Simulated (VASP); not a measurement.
# HgPt (Pmmm) in VASP: single point with PBEsol

Aim: the single point of HgPt with PBEsol.

Program: VASP 6.6.1. These are calculated values, not measurements. Logs are shortened: lines on timing, memory, paths and dates and some standing lists are left out, and cuts for length are marked.

### Step 1. The cell of the first run

Symmetry: Pmmm, No. 47, orthorhombic system. Conventional cell: a = 2.860 Å, b = 3.082 Å, c = 3.825 Å, α = 90.00°, β = 90.00°, γ = 90.00°. Within 3.9 Å of Hg (site symmetry mmm) lie 8 Pt at 2.84 Å and 6 Hg at 2.86 to 3.83 Å. Within 3.9 Å of Pt (site symmetry mmm) lie 8 Hg at 2.84 Å and 6 Pt at 2.86 to 3.83 Å.

### Step 2. Single point, PBEsol (strain +0.0375 x Voigt [1, -1, 0, 0, 0, 0])

INCAR reads:

```
ALGO = Normal
EDIFF = 1E-6
ENCUT = 570
GGA = PS
GGA_COMPAT = False
ISIF = 2
ISMEAR = 0
LASPH = True
LCHARG = False
LREAL = False
LWAVE = False
NBANDS = 26
NELM = 120
PREC = Accurate
SIGMA = 0.15
```

KPOINTS reads:

```
k-points
0
Gamma
  16 16 12
```

POSCAR reads:

```
HgPt
1.0
    3.0824125000      0.0000000000      0.0000000000
    0.0000000000      2.8595875000      0.0000000000
    0.0000000000      0.0000000000      3.8250000000
Hg Pt
1 1
Direct
    0.0000000000      0.0000000000      0.0000000000
    0.5000000000      0.5000000000      0.5000000000
```

Potentials or basis: VASP PAW PBE potentials, release 64 (Hg_sv_GW, Pt_sv_GW).

Started as:

```console
$ cat potpaw_PBE.64/Hg_sv_GW/POTCAR potpaw_PBE.64/Pt_sv_GW/POTCAR > POTCAR
$ mpirun -np 1 vasp_std > vasp.out
```

OUTCAR:

```text
EDIFF = 1E-6
   ENCUT = 570
   GGA = PS
   ISIF = 2
   ISMEAR = 0
   LASPH = True
   LREAL = False
   NELM = 120
   PREC = Accurate

 ion  position               nearest neighbor table
   1  0.000  0.000  0.000-   2 2.84   2 2.84   2 2.84   2 2.84   2 2.84   2 2.84   2 2.84   2 2.84

   2  0.500  0.500  0.500-   1 2.84   1 2.84   1 2.84   1 2.84   1 2.84   1 2.84   1 2.84   1 2.84

  LATTYP: Found a simple orthorhombic cell.
 ALAT       =     2.8595875000
 B/A-ratio  =     1.0779220779
 C/A-ratio  =     1.3376055113

  Lattice vectors:

 A1 = (   0.0000000000,  -2.8595875000,   0.0000000000)
 A2 = (   3.0824125000,   0.0000000000,   0.0000000000)
 A3 = (   0.0000000000,   0.0000000000,   3.8250000000)

Analysis of symmetry for initial positions (statically):
=====================================================================
 Subroutine PRICEL returns:
 Original cell was already a primitive cell.

 Routine SETGRP: Setting up the symmetry group for a
 simple orthorhombic supercell.

 Subroutine GETGRP returns: Found  8 space group operations
 (whereof  8 operations were pure point group operations)
 out of a pool of  8 trial point group operations.

The static configuration has the point symmetry D_2h.

Analysis of symmetry for dynamics (positions and initial velocities):
=====================================================================
 Subroutine PRICEL returns:
 Original cell was already a primitive cell.

 Routine SETGRP: Setting up the symmetry group for a
 simple orthorhombic supercell.

 Subroutine GETGRP returns: Found  8 space group operations
 (whereof  8 operations were pure point group operations)
 out of a pool of  8 trial point group operations.

The dynamic configuration has the point symmetry D_2h.

 Subroutine INISYM returns: Found  8 space group operations
 (whereof  8 operations are pure point group operations),
 and found     1 'primitive' translations

----------------------------------------------------------------------------------------

                                     Primitive cell

  volume of cell :      33.7152

  direct lattice vectors                    reciprocal lattice vectors
     3.082412500  0.000000000  0.000000000     0.324421212  0.000000000  0.000000000
     0.000000000  2.859587500  0.000000000     0.000000000  0.349700787  0.000000000
     0.000000000  0.000000000  3.825000000     0.000000000  0.000000000  0.261437908

  length of vectors
     3.082412500  2.859587500  3.825000000     0.324421212  0.349700787  0.261437908

[... 73 lines left out ...]
   ICHARG =      2    charge: 1-file 2-atom 10-const
   ISPIN  =      1    spin polarized calculation?
   LNONCOLLINEAR =      F non collinear calculations
   LSORBIT =      F    spin-orbit coupling
   LASPH  =      T    aspherical Exc in radial PAW
   ENCUT  =  570.0 eV  41.89 Ry    6.47 a.u.   6.00  5.57  7.45*2*pi/ulx,y,z
   NELM   =    120;   NELMIN=  2; NELMDL= -5     # of ELM steps
   EDIFF  = 0.1E-05   stopping-criterion for ELM
   LREAL  =      F    real-space projection
   EDIFFG = 0.1E-04   stopping-criterion for IOM
   NSW    =      0    number of steps for IOM
   IBRION =     -1    ionic relax: 0-MD 1-quasi-New 2-CG
   NFREE  =      0    steps in history (QN), initial steepest desc. (CG)
   ISIF   =      2    stress and relaxation
   ISYM   =      2    0-nonsym 1-usesym 2-fastsym
   POTIM  = 0.5000    time-step for ionic-motion
   TEBEG  =    0.0;   TEEND  =   0.0 temperature during run
   PSTRESS=    0.0 pullay stress
   NELECT =      38.0000    total number of electrons
   NUPDOWN=      -1.0000    fix difference up-down
   EMIN   =  10.00;   EMAX   =-10.00  energy-range for DOS
   EFERMI =   0.00;   METHOD = LEGACY
   ISMEAR =     0;   SIGMA  =   0.15  broadening in eV -4-tet -1-fermi 0-gaus
   EFERMI_NEDOS =   21; number of points for ismear=-14 and -15
   IALGO  =     38    algorithm
   IMIX   =      4    mixing-type and parameters
     AMIX     =   0.40;   BMIX     =  1.00
     AMIX_MAG =   1.60;   BMIX_MAG =  1.00
  volume/ion in A,a.u.               =      16.86       113.76
  Fermi-wavevector in a.u.,A,eV,Ry     =   1.703704  3.219534 39.492375  2.902608
  Thomas-Fermi vector in A             =   2.783242
   LORBIT       =      0    0 simple, 1 ext, 2 COOP (PROOUT), +10 PAW based schemes
   GGA     = PS    functional components
   LHFCALC =     F    Hartree Fock is set to
   AEXX    =    0.0000 exact exchange contribution
   IVDW    =     0    specifies the selected vdW correction
   LEPSILON=     F    determine dielectric tensor
   LRPA    =     F    only Hartree local field effects (RPA)
 non-spin polarized calculation
 Gauss-broadening in eV      SIGMA  =   0.15
  energy-cutoff  :      570.00
  volume of cell :       33.72
 maximum number of plane-waves:      1063
   NGX = 13   NGY = 11   NGZ = 15

 number of electron      37.9999990 magnetization

 Free energy of the ion-electron system (eV)
  ---------------------------------------------------
  ext. energy  EPLUGINS =         0.00000000
  ---------------------------------------------------
  free energy    TOTEN  =        -7.55089081 eV

  energy without entropy =       -7.54410252  energy(sigma->0) =       -7.54749666

 E-fermi :   9.3977     XC(G=0): -13.5824

 val. band max:        9.3962574343   @ k =   0.4375   0.1250   0.5000
 cond. band min:       9.4005276945   @ k =   0.3750   0.3125   0.3333
 fundamental gap:      0.0042702602
 Fermi energy:         9.3977267100

 k-point     1 :       0.0000    0.0000    0.0000
  band No.  band energies     occupation
      1    -106.0022      2.00000
      2     -88.7338      2.00000
      3     -54.2835      2.00000
      4     -54.2830      2.00000
      5     -54.2802      2.00000
      6     -42.8913      2.00000
[... 685 lines left out ...]
     25      23.2927      0.00000
     26      25.4737      0.00000

 [... further k-points ...]
[... 5 lines left out ...]
  --------------------------------------------------------------------------------------
  -------------------------------------------------------------------------------------
  Total       -0.2428572      1.7438640      0.5722674      0.0000000      0.0000000      0.0000000
  in kB      -11.5408017     82.8700514     27.1946832      0.0000000      0.0000000      0.0000000
  external PRESSURE =      32.8413110 kB  Pullay stress =       0.0000000 kB

 VOLUME and BASIS-vectors are now :
 -----------------------------------------------------------------------------
  energy-cutoff  :      570.00
  volume of cell :       33.72
      direct lattice vectors                 reciprocal lattice vectors
     3.082412500  0.000000000  0.000000000     0.324421212  0.000000000  0.000000000
     0.000000000  2.859587500  0.000000000     0.000000000  0.349700787  0.000000000
     0.000000000  0.000000000  3.825000000     0.000000000  0.000000000  0.261437908

 POSITION                                       TOTAL-FORCE (eV/Angst)
 -----------------------------------------------------------------------------------
      0.00000      0.00000      0.00000         0.000000      0.000000      0.000000
      1.54121      1.42979      1.91250         0.000000      0.000000      0.000000
 -----------------------------------------------------------------------------------
    total drift:                                0.000000      0.000000     -0.000000

  FREE ENERGIE OF THE ION-ELECTRON SYSTEM (eV)
  ---------------------------------------------------
  free  energy   TOTEN  =        -7.5508908093 eV

  energy  without entropy=       -7.5441025195  energy(sigma->0) =       -7.54749666
```

OSZICAR:

```text
N       E                     dE             d eps       ncg     rms          rms(c)
DAV:   1     0.764179488663E+03    0.76418E+03   -0.24958E+04 29978   0.211E+03
DAV:   2     0.467108632011E+02   -0.71747E+03   -0.68637E+03 29626   0.775E+02
DAV:   3    -0.694579533189E+01   -0.53657E+02   -0.52490E+02 42776   0.216E+02
DAV:   4    -0.855216477844E+01   -0.16064E+01   -0.16018E+01 35242   0.421E+01
DAV:   5    -0.859720985585E+01   -0.45045E-01   -0.45028E-01 41820   0.753E+00    0.786E+01
DAV:   6    -0.763960027772E+01    0.95761E+00   -0.42313E+00 35758   0.138E+01    0.370E+01
DAV:   7    -0.761751422576E+01    0.22086E-01   -0.10497E+00 42326   0.160E+01    0.163E+01
DAV:   8    -0.755361587669E+01    0.63898E-01   -0.26113E-01 41578   0.689E+00    0.195E+00
DAV:   9    -0.755129522026E+01    0.23207E-02   -0.24001E-02 42132   0.250E+00    0.115E+00
DAV:  10    -0.755122308820E+01    0.72132E-04   -0.65554E-04 33598   0.315E-01    0.108E+00
DAV:  11    -0.755093127911E+01    0.29181E-03   -0.90641E-04 38450   0.545E-01    0.143E-01
DAV:  12    -0.755089826823E+01    0.33011E-04   -0.18455E-04 43252   0.108E-01    0.210E-01
DAV:  13    -0.755089128903E+01    0.69792E-05   -0.24659E-05 40022   0.813E-02    0.370E-02
DAV:  14    -0.755089080926E+01    0.47977E-06   -0.15370E-06 20486   0.210E-02
   1 F= -.75508908E+01 E0= -.75474967E+01  d E =-.678829E-02
```

Wall time 6.2 min (1 thread of Intel Xeon Platinum 8259CL at 2.50GHz (Skylake/Cascade Lake), shared host); peak memory 0.72 GiB.

Results:

* Free energy: -7.5509 eV
* Pressure: 3.3 GPa
* Band gap on the k mesh: zero (bands 19 and 20 overlap by 3.91 eV)

Caveat: the cell differs from its parent crystal (strain +0.0375 x Voigt [1, -1, 0, 0, 0, 0]); the stress differs along the axes, from -1 to 8 GPa; the PAW data sets were made with another functional, which shifts forces and pressure a little; spin-orbit coupling is left out, which moves the levels of the heavy elements.
